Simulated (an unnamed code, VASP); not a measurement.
# Ta2Se in two plane-wave programs, part 2 of 2

Wanted: the spread between two codes on one cell, functional and k mesh.  The cell comes out of the VASP series on this material, whose earlier steps may have relaxed, scaled or displaced it; both programs get it as it stands.

VASP 6.6.1 and the unnamed code.

So far: The structure; the unnamed code: zone-centre phonons, r2SCAN.

### Step 3. VASP: zone-centre phonons, r2SCAN

Level of this step: r2SCAN; plane waves and PAW (Ta_pv, Se) (VASP).

The same cell, functional, mesh and smearing now go to VASP, with its own data sets and cutoff.

Lines of VASP's logs that name or quote its potential files are left out.

Contents of INCAR:

```
SYSTEM = Ta2Se
PREC = Accurate
ENCUT = 400
EDIFF = 1E-08
NELM = 100
ISMEAR = 1
SIGMA = 0.2
LREAL = .FALSE.
ALGO = Normal
METAGGA = R2SCAN
LASPH = .TRUE.
NBANDS = 34
LORBIT = 11
LWAVE = .FALSE.
LCHARG = .FALSE.
KPAR = 4
IBRION = 6
NFREE = 2
POTIM = 0.015
ISIF = 2
NSW = 1
```

Contents of POSCAR:

```
Ta2Se
1.0
    3.3818935819      0.0000000000      0.0000000000
    0.0000000000      3.3818935819      0.0000000000
    0.0000000000      0.0000000000     10.2666881989
Ta Se
4 2
Direct
    0.5000000000      0.0000000000      0.7676005595
    0.0000000000      0.5000000000      0.2323994405
    0.5000000000      0.0000000000      0.0738610002
    0.0000000000      0.5000000000      0.9261389998
    0.5000000000      0.0000000000      0.3513758601
    0.0000000000      0.5000000000      0.6486241399
```

Contents of KPOINTS:

```
Automatic mesh
0
Gamma
9 9 3
0 0 0
```

Potentials, in the order of the species: Ta_pv and Se (PBE family, release 64).

The run is started by

```bash
$ mpirun -np 4 vasp_std
```

Numbers of over 12 decimals in the logs are rounded to 6 here.

What it wrote:

```text
[banner, memory and clock lines left out]
running    4 mpi-ranks, on    1 nodes
 distrk:  each k-point on    1 cores,    4 groups
 distr:  one band on    1 cores,    1 groups

 POSCAR found type information on POSCAR TaSe
 POSCAR found :  2 types and       6 ions
|                                                                             |
|               ----> ADVICE to this user running VASP <----                  |
|                                                                             |
|     You enforced a specific xc type in the INCAR file but a different       |
|     [... a line on the potential file left out ...]
|     I HOPE YOU KNOW WHAT YOU ARE DOING!                                     |
|                                                                             |

 LDA part: xc-table for (None), standard interpolation
 POSCAR, INCAR and KPOINTS ok, starting setup
 FFT: planning ... GRIDC
 FFT: planning ... GRID_SOFT
 FFT: planning ... GRID
 WAVECAR not read
 entering main loop
       N       E                     dE             d eps       ncg     rms          rms(c)
DAV:   1     0.292330046235E+03    0.29233E+03   -0.27615E+04  2056   0.138E+03
DAV:   2    -0.218484517383E+03   -0.51081E+03   -0.50242E+03  2346   0.413E+02
DAV:   3    -0.242762467492E+03   -0.24278E+02   -0.24002E+02  2696   0.792E+01
DAV:   4    -0.243262511305E+03   -0.50004E+00   -0.49592E+00  2592   0.112E+01
DAV:   5    -0.243277385458E+03   -0.14874E-01   -0.14784E-01  2942   0.152E+00    0.305E+01
DAV:   6    -0.226586876447E+03    0.16691E+02   -0.26429E+01  2824   0.339E+01    0.134E+01
DAV:   7    -0.226745919309E+03   -0.15904E+00   -0.17571E+01  2742   0.169E+01    0.740E+00
DAV:   8    -0.225989917988E+03    0.75600E+00   -0.48764E+00  2718   0.142E+01    0.146E+00
DAV:   9    -0.226056859299E+03   -0.66941E-01   -0.31097E-01  2488   0.337E+00    0.786E-01
DAV:  10    -0.226058440529E+03   -0.15812E-02   -0.15001E-02  2844   0.665E-01    0.380E-01
DAV:  11    -0.226058739830E+03   -0.29930E-03   -0.21397E-03  2830   0.266E-01    0.147E-01
DAV:  12    -0.226058843931E+03   -0.10410E-03   -0.31635E-04  2454   0.113E-01    0.382E-02
DAV:  13    -0.226058848246E+03   -0.43154E-05   -0.29308E-05  2684   0.315E-02    0.156E-02
DAV:  14    -0.226058845273E+03    0.29728E-05   -0.69118E-06  2548   0.160E-02    0.438E-03
DAV:  15    -0.226058844737E+03    0.53650E-06   -0.63599E-07  2606   0.471E-03    0.218E-03
DAV:  16    -0.226058844617E+03    0.11947E-06   -0.11590E-07  2580   0.201E-03    0.629E-04
DAV:  17    -0.226058844742E+03   -0.12489E-06   -0.17840E-08  1736   0.808E-04    0.158E-04
DAV:  18    -0.226058844738E+03    0.48585E-08   -0.17352E-09  1422   0.270E-04
   1 F= -.22605884E+03 E0= -.22605853E+03  d E =-.945690E-03
[... from here on, the cycles between the ionic steps are left out ...]
   2 F= -.22605815E+03 E0= -.22605783E+03  d E =-.949587E-03
   6 F= -.22605777E+03 E0= -.22605746E+03  d E =-.943017E-03
   7 F= -.22605777E+03 E0= -.22605746E+03  d E =-.943029E-03
   8 F= -.22605818E+03 E0= -.22605767E+03  d E =-.154177E-02
   9 F= -.22605534E+03 E0= -.22605525E+03  d E =-.267932E-03
  10 F= -.22605818E+03 E0= -.22605786E+03  d E =-.959058E-03
  11 F= -.22605818E+03 E0= -.22605786E+03  d E =-.959033E-03
  12 F= -.22605748E+03 E0= -.22605716E+03  d E =-.984619E-03
 Finite differences progress:
  Degree of freedom:   6/  6
  Displacement:        1/  2
  Total:              11/ 12
 bond charge predicted
       N       E                     dE             d eps       ncg     rms          rms(c)
DAV:   1    -0.226052923235E+03    0.45605E-02   -0.81764E-01  2086   0.289E+00    0.423E-01
DAV:   2    -0.226058300339E+03   -0.53771E-02   -0.37008E-02  2608   0.735E-01    0.145E-01
DAV:   3    -0.226058324357E+03   -0.24018E-04   -0.30920E-03  2736   0.310E-01    0.111E-01
DAV:   4    -0.226058230481E+03    0.93876E-04   -0.14570E-03  2698   0.208E-01    0.745E-02
DAV:   5    -0.226058229878E+03    0.60320E-06   -0.24400E-04  2532   0.694E-02    0.137E-02
DAV:   6    -0.226058231136E+03   -0.12579E-05   -0.20509E-05  2490   0.248E-02    0.815E-03
DAV:   7    -0.226058229989E+03    0.11463E-05   -0.33081E-06  2566   0.985E-03    0.470E-03
DAV:   8    -0.226058230085E+03   -0.96006E-07   -0.10694E-06  2572   0.487E-03    0.230E-03
DAV:   9    -0.226058230147E+03   -0.61137E-07   -0.19629E-07  2318   0.239E-03    0.105E-03
DAV:  10    -0.226058230197E+03   -0.50413E-07   -0.38785E-08  2062   0.135E-03    0.314E-04
DAV:  11    -0.226058230210E+03   -0.13108E-07   -0.74215E-09  1288   0.692E-04    0.187E-04
DAV:  12    -0.226058230213E+03   -0.25184E-08   -0.12451E-09  1244   0.228E-04
  13 F= -.22605823E+03 E0= -.22605793E+03  d E =-.904308E-03
 Finite differences progress:
  Degree of freedom:   6/  6
  Displacement:        2/  2
  Total:              12/ 12
```

OUTCAR, selected parts (step 3):

```text
ion  position               nearest neighbor table
   1  0.500  0.000  0.768-   6 2.69   6 2.69   6 2.69   6 2.69   4 2.89   4 2.89   4 2.89   4 2.89
                             3 3.14
   2  0.000  0.500  0.232-   5 2.69   5 2.69   5 2.69   5 2.69   3 2.89   3 2.89   3 2.89   3 2.89
                             4 3.14
   3  0.500  0.000  0.074-   4 2.83   4 2.83   4 2.83   4 2.83   5 2.85   2 2.89   2 2.89   2 2.89
                             2 2.89   1 3.14
   4  0.000  0.500  0.926-   3 2.83   3 2.83   3 2.83   3 2.83   6 2.85   1 2.89   1 2.89   1 2.89
                             1 2.89   2 3.14
   5  0.500  0.000  0.351-   2 2.69   2 2.69   2 2.69   2 2.69   3 2.85
   6  0.000  0.500  0.649-   1 2.69   1 2.69   1 2.69   1 2.69   4 2.85

  LATTYP: Found a simple tetragonal cell.
 ALAT       =     3.3818935819
 C/A-ratio  =     3.0357809760

 Subroutine GETGRP returns: Found 16 space group operations
 (whereof  8 operations were pure point group operations)

The static configuration has the point symmetry D_2d.
 The point group associated with its full space group is D_4h.

 Found     30 irreducible k-points:

   k-points           NKPTS =     30   k-points in BZ     NKDIM =     30   number of bands    NBANDS=     34

   dimension x,y,z NGX =    24 NGY =   24 NGZ =   70
   dimension x,y,z NGXF=    48 NGYF=   48 NGZF=  140

   ENCUT  =  400.0 eV  29.40 Ry    5.42 a.u.   5.52  5.52 16.74*2*pi/ulx,y,z

   NELECT =      56.0000    total number of electrons

 k-points in reciprocal lattice and weights: Automatic mesh
   0.00000000  0.00000000  0.00000000       0.004
   0.11111111  0.00000000  0.00000000       0.016
   0.22222222  0.00000000  0.00000000       0.016
   0.33333333  0.00000000  0.00000000       0.016
   0.44444444  0.00000000  0.00000000       0.016
   0.11111111  0.11111111  0.00000000       0.016
   0.22222222  0.11111111  0.00000000       0.033
   0.33333333  0.11111111  0.00000000       0.033
   0.44444444  0.11111111  0.00000000       0.033
[...]
0.44444444  0.33333333  0.33333333       0.066
   0.44444444  0.44444444  0.33333333       0.033

 average (electrostatic) potential at core
       1 -43.1515       2 -43.1457       3 -42.0785       4 -42.0801       5 -58.0736
       6 -58.0597

 E-fermi :   5.9163

 k-point     1 :       0.0000    0.0000    0.0000
  band No.  band energies     occupation
    ...
     22       2.7063      2.00000
     23       2.9600      2.00000
     24       2.9600      2.00000
     25       4.8060      2.00000
     26       5.7387      2.01845
     27       6.0969     -0.02378
     28       6.0969     -0.02378
     29       6.2132     -0.05667
     30       6.2132     -0.05667
     31       6.6259     -0.00001
    ...

 k-point     2 :       0.1111    0.0000    0.0000
  band No.  band energies     occupation
    ...
     25       4.9808      2.00000
     26       5.5503      2.02662
     27       5.6278      2.06026
     28       5.9018      1.12265
     29       5.9698      0.56496
     30       6.2528     -0.03861
     31       6.9180     -0.00000
     32       7.2620     -0.00000
     33       7.4858     -0.00000
     34       7.6969     -0.00000

 k-point     3 :       0.2222    0.0000    0.0000
  band No.  band energies     occupation
    ...
     24       3.7160      2.00000
     25       4.6921      2.00000
     26       4.7622      2.00000
     27       5.5226      2.01767
     28       5.7240      2.04132
     29       6.1344     -0.06432
     30       6.5111     -0.00022
     31       6.5397     -0.00010
     32       6.9447     -0.00000
     33       6.9621     -0.00000
    ...

[...]
1.69095      0.00000      0.75831         0.000000      0.000000      0.030439
      0.00000      1.69095      9.50838         0.000000      0.000000     -0.096067
      1.69095      0.00000      3.59247         0.000000      0.000000      0.108454
      0.00000      1.69095      6.65922         0.000000      0.000000      0.020432
 -----------------------------------------------------------------------------------
    total drift:                                0.000000      0.000000     -0.000346

  FREE ENERGIE OF THE ION-ELECTRON SYSTEM (eV)
  ---------------------------------------------------
  free  energy   TOTEN  =      -226.0582302126 eV

  energy  without entropy=     -226.0573259047  energy(sigma->0) =     -226.05792878

 Eigenvectors and eigenvalues of the dynamical matrix
 ----------------------------------------------------

   1 f  =    6.329680 THz    39.770550 2PiTHz  211.135387 cm-1    26.177440 meV
             X         Y         Z           dx          dy          dz
      1.690947  0.000000  7.880716     0.000000   -0.000000   -0.037385
      0.000000  1.690947  2.385973    -0.000000    0.000000    0.037385
      1.690947  0.000000  0.758308     0.000000    0.000000    0.563809
      0.000000  1.690947  9.508380     0.000000   -0.000000   -0.563809
      1.690947  0.000000  3.607466     0.000000   -0.000000   -0.425113
      0.000000  1.690947  6.659222    -0.000000   -0.000000    0.425113

   2 f  =    5.654296 THz    35.526988 2PiTHz  188.607007 cm-1    23.384278 meV
             X         Y         Z           dx          dy          dz
      1.690947  0.000000  7.880716     0.000000    0.000000    0.206086
      0.000000  1.690947  2.385973    -0.000000   -0.000000    0.206086
      1.690947  0.000000  0.758308     0.000000    0.000000    0.217352
      0.000000  1.690947  9.508380     0.000000    0.000000    0.217352
      1.690947  0.000000  3.607466     0.000000   -0.000000   -0.640536
      0.000000  1.690947  6.659222    -0.000000   -0.000000   -0.640536

   3 f  =    5.501366 THz    34.566102 2PiTHz  183.505815 cm-1    22.751811 meV
             X         Y         Z           dx          dy          dz
      1.690947  0.000000  7.880716     0.000000    0.000000    0.428556
      0.000000  1.690947  2.385973    -0.000000   -0.000000   -0.428556
      1.690947  0.000000  0.758308     0.000000   -0.000000    0.356455
      0.000000  1.690947  9.508380    -0.000000   -0.000000   -0.356455
      1.690947  0.000000  3.607466     0.000000    0.000000    0.435063
      0.000000  1.690947  6.659222    -0.000000   -0.000000   -0.435063

   4 f  =    5.281428 THz    33.184194 2PiTHz  176.169490 cm-1    21.842223 meV
             X         Y         Z           dx          dy          dz
      1.690947  0.000000  7.880716     0.390990    0.128941   -0.000000
      0.000000  1.690947  2.385973    -0.390990   -0.128941   -0.000000
      1.690947  0.000000  0.758308     0.100132    0.033021    0.000000
      0.000000  1.690947  9.508380    -0.100132   -0.033021    0.000000
      1.690947  0.000000  3.607466     0.536709    0.176996    0.000000
      0.000000  1.690947  6.659222    -0.536709   -0.176996    0.000000

   5 f  =    5.281428 THz    33.184194 2PiTHz  176.169490 cm-1    21.842223 meV
             X         Y         Z           dx          dy          dz
      1.690947  0.000000  7.880716     0.128941   -0.390990    0.000000
      0.000000  1.690947  2.385973    -0.128941    0.390990    0.000000
      1.690947  0.000000  0.758308     0.033021   -0.100132   -0.000000
      0.000000  1.690947  9.508380    -0.033021    0.100132   -0.000000
      1.690947  0.000000  3.607466     0.176996   -0.536709   -0.000000
      0.000000  1.690947  6.659222    -0.176996    0.536709   -0.000000

   6 f  =    5.123105 THz    32.189415 2PiTHz  170.888374 cm-1    21.187449 meV
             X         Y         Z           dx          dy          dz
      1.690947  0.000000  7.880716    -0.000000   -0.000000   -0.502586
      0.000000  1.690947  2.385973     0.000000    0.000000   -0.502586
      1.690947  0.000000  0.758308    -0.000000   -0.000000    0.497351
      0.000000  1.690947  9.508380     0.000000    0.000000    0.497351
      1.690947  0.000000  3.607466    -0.000000   -0.000000    0.007064
      0.000000  1.690947  6.659222     0.000000    0.000000    0.007064

   7 f  =    4.854962 THz    30.504627 2PiTHz  161.944104 cm-1    20.078501 meV
             X         Y         Z           dx          dy          dz
      1.690947  0.000000  7.880716    -0.060566    0.025755    0.000000
      0.000000  1.690947  2.385973     0.060566   -0.025755    0.000000
      1.690947  0.000000  0.758308    -0.627519    0.266844   -0.000000
      0.000000  1.690947  9.508380     0.627519   -0.266844   -0.000000
      1.690947  0.000000  3.607466     0.161196   -0.068547    0.000000
      0.000000  1.690947  6.659222    -0.161196    0.068547    0.000000

   8 f  =    4.854962 THz    30.504627 2PiTHz  161.944104 cm-1    20.078501 meV
             X         Y         Z           dx          dy          dz
      1.690947  0.000000  7.880716    -0.025755   -0.060566    0.000000
      0.000000  1.690947  2.385973     0.025755    0.060566    0.000000
      1.690947  0.000000  0.758308    -0.266844   -0.627519   -0.000000
      0.000000  1.690947  9.508380     0.266844    0.627519   -0.000000
      1.690947  0.000000  3.607466     0.068547    0.161196    0.000000
      0.000000  1.690947  6.659222    -0.068547   -0.161196    0.000000

   9 f  =    4.617900 THz    29.015120 2PiTHz  154.036558 cm-1    19.098090 meV
             X         Y         Z           dx          dy          dz
      1.690947  0.000000  7.880716     0.296073   -0.118552   -0.000000
      0.000000  1.690947  2.385973     0.296073   -0.118552   -0.000000
      1.690947  0.000000  0.758308     0.086578   -0.034667    0.000000
      0.000000  1.690947  9.508380     0.086578   -0.034667    0.000000
      1.690947  0.000000  3.607466    -0.579445    0.232018   -0.000000
      0.000000  1.690947  6.659222    -0.579445    0.232018    0.000000

  10 f  =    4.617900 THz    29.015120 2PiTHz  154.036558 cm-1    19.098090 meV
             X         Y         Z           dx          dy          dz
      1.690947  0.000000  7.880716    -0.118552   -0.296073    0.000000
      0.000000  1.690947  2.385973    -0.118552   -0.296073    0.000000
      1.690947  0.000000  0.758308    -0.034667   -0.086578   -0.000000
      0.000000  1.690947  9.508380    -0.034667   -0.086578   -0.000000
      1.690947  0.000000  3.607466     0.232018    0.579445   -0.000000
      0.000000  1.690947  6.659222     0.232018    0.579445   -0.000000

  11 f  =    2.923333 THz    18.367845 2PiTHz   97.511901 cm-1    12.089929 meV
             X         Y         Z           dx          dy          dz
      1.690947  0.000000  7.880716     0.000000    0.000000   -0.561197
      0.000000  1.690947  2.385973     0.000000   -0.000000    0.561197
      1.690947  0.000000  0.758308    -0.000000   -0.000000    0.234646
      0.000000  1.690947  9.508380     0.000000    0.000000   -0.234646
      1.690947  0.000000  3.607466    -0.000000   -0.000000    0.360554
      0.000000  1.690947  6.659222    -0.000000    0.000000   -0.360554

  12 f  =    2.206989 THz    13.866919 2PiTHz   73.617220 cm-1     9.127368 meV
             X         Y         Z           dx          dy          dz
      1.690947  0.000000  7.880716     0.279427   -0.340974    0.000000
      0.000000  1.690947  2.385973     0.279427   -0.340974    0.000000
      1.690947  0.000000  0.758308    -0.338066    0.412530    0.000000
      0.000000  1.690947  9.508380    -0.338066    0.412530    0.000000
      1.690947  0.000000  3.607466     0.092263   -0.112586   -0.000000
      0.000000  1.690947  6.659222     0.092263   -0.112586    0.000000

  13 f  =    2.206989 THz    13.866919 2PiTHz   73.617220 cm-1     9.127368 meV
             X         Y         Z           dx          dy          dz
      1.690947  0.000000  7.880716    -0.340974   -0.279427    0.000000
      0.000000  1.690947  2.385973    -0.340974   -0.279427    0.000000
      1.690947  0.000000  0.758308     0.412530    0.338066    0.000000
      0.000000  1.690947  9.508380     0.412530    0.338066   -0.000000
      1.690947  0.000000  3.607466    -0.112586   -0.092263    0.000000
      0.000000  1.690947  6.659222    -0.112586   -0.092263    0.000000
    [... 42 further lines ...]
      0.000000  1.690947  9.508380    -0.045074    0.452550    0.000000
      1.690947  0.000000  3.607466    -0.029604    0.297232    0.000000
      0.000000  1.690947  6.659222    -0.029604    0.297232    0.000000

 ELASTIC MODULI CONTR FROM IONIC RELAXATION (kBar)
 Direction    XX          YY          ZZ          XY          YZ          ZX
 --------------------------------------------------------------------------------
 XX        -436.6908   -436.6908   -876.9419      0.0000      0.0000     -0.0000
 YY        -436.6908   -436.6908   -876.9419      0.0000      0.0000     -0.0000
 ZZ        -876.9419   -876.9419  -1891.1771      0.0000      0.0000     -0.0000
 XY           0.0000      0.0000      0.0000      0.0000      0.0000      0.0000
 YZ           0.0000      0.0000      0.0000      0.0000   -315.2169     -0.0000
 ZX          -0.0000     -0.0000     -0.0000      0.0000     -0.0000   -315.2193
 --------------------------------------------------------------------------------

 total charge
# of ion       s       p       d       tot
------------------------------------------
    1        0.326   6.159   2.373   8.858
    2        0.326   6.159   2.373   8.858
    3        0.361   6.185   2.403   8.950
    4        0.361   6.185   2.403   8.950
    5        1.461   2.426   0.069   3.955
    6        1.461   2.426   0.069   3.955
--------------------------------------------------
tot          4.297  29.540   9.690  43.526

[... 1 further part left out ...]
```

CONTCAR:

```
Ta2Se
   1.00000000000000
     3.3818935819000000    0.0000000000000000    0.0000000000000000
     0.0000000000000000    3.3818935819000000    0.0000000000000000
     0.0000000000000000    0.0000000000000000   10.2666881989000007
  Ta              Se
     4     2
Direct
     0.5000000000000000    0.0000000000000000    0.7676005594999964
     0.0000000000000000    0.5000000000000000    0.2323994404999965
     0.5000000000000000    0.0000000000000000    0.0738610001999973
     0.0000000000000000    0.5000000000000000    0.9261389998000027
     0.5000000000000001    0.0000000000000000    0.3499148242031842
     0.0000000000000000    0.5000000000000000    0.6486241399000008
```

The last energy, forces, stress and levels in OUTCAR belong to the last displaced cell, not to the cell of POSCAR. The k-mesh is coarse for a metal. The PAW data sets were made with PBE, which is usual practice but a small mismatch for other functionals.

### Step 4. Comparison

Known differences besides the PAW data sets themselves: VASP keeps PBE cores, the unnamed code makes them for the functional; the data sets hold 84 valence electrons in the unnamed code (default PAW (the set named soft_2) files) and 56 in VASP; the cutoff is 500 eV in the unnamed code and 400 eV in VASP; VASP uses finite displacements, the unnamed code perturbation theory. Total energies have different zeros and are not compared.

The two programs side by side:

```csv
quantity,unnamed code,VASP,difference
mode 4 to 5 (cm⁻¹),38.4,38.3,+0.1
mode 6 to 7 (cm⁻¹),74.5,73.6,+1.13 %
mode 8 (cm⁻¹),97.4,97.5,-0.11 %
mode 9 to 10 (cm⁻¹),154.5,154.0,+0.29 %
mode 11 to 12 (cm⁻¹),162.3,161.9,+0.25 %
mode 13 (cm⁻¹),170.9,170.9,+0.00 %
mode 14 to 15 (cm⁻¹),176.6,176.2,+0.22 %
mode 16 (cm⁻¹),183.8,183.5,+0.17 %
mode 17 (cm⁻¹),188.1,188.6,-0.27 %
mode 18 (cm⁻¹),210.6,211.1,-0.26 %
```

### Step 5. Outcome

| Item | Value |
| --- | --- |
| difference in mode 4 to 5 (zone-centre phonons, r2SCAN) | 0.059 cm⁻¹ |
| difference in mode 6 to 7 (zone-centre phonons, r2SCAN) | +1.1 % |

The difference in mode 4 to 5 is 0.059 cm⁻¹ (zone-centre phonons, r2SCAN). Among the rows given in per cent, the largest difference of the zone-centre phonons, r2SCAN pair is in mode 6 to 7, +1.1 %. How closely two codes agree says nothing of how well the functional describes the real material.

[Lines on the potential files, build, host, timing and source positions are cut from VASP's logs without a mark.]

[Logs are printed without paths, hosts, clocks, repeated set-up lines and the standing remarks that a program may print on its own settings, such as how far it seeks lower states.]

[Hosts, paths, dates, database ids (printed as entryN), source tags and the programs' standing remarks are cut or masked in the printed files.]
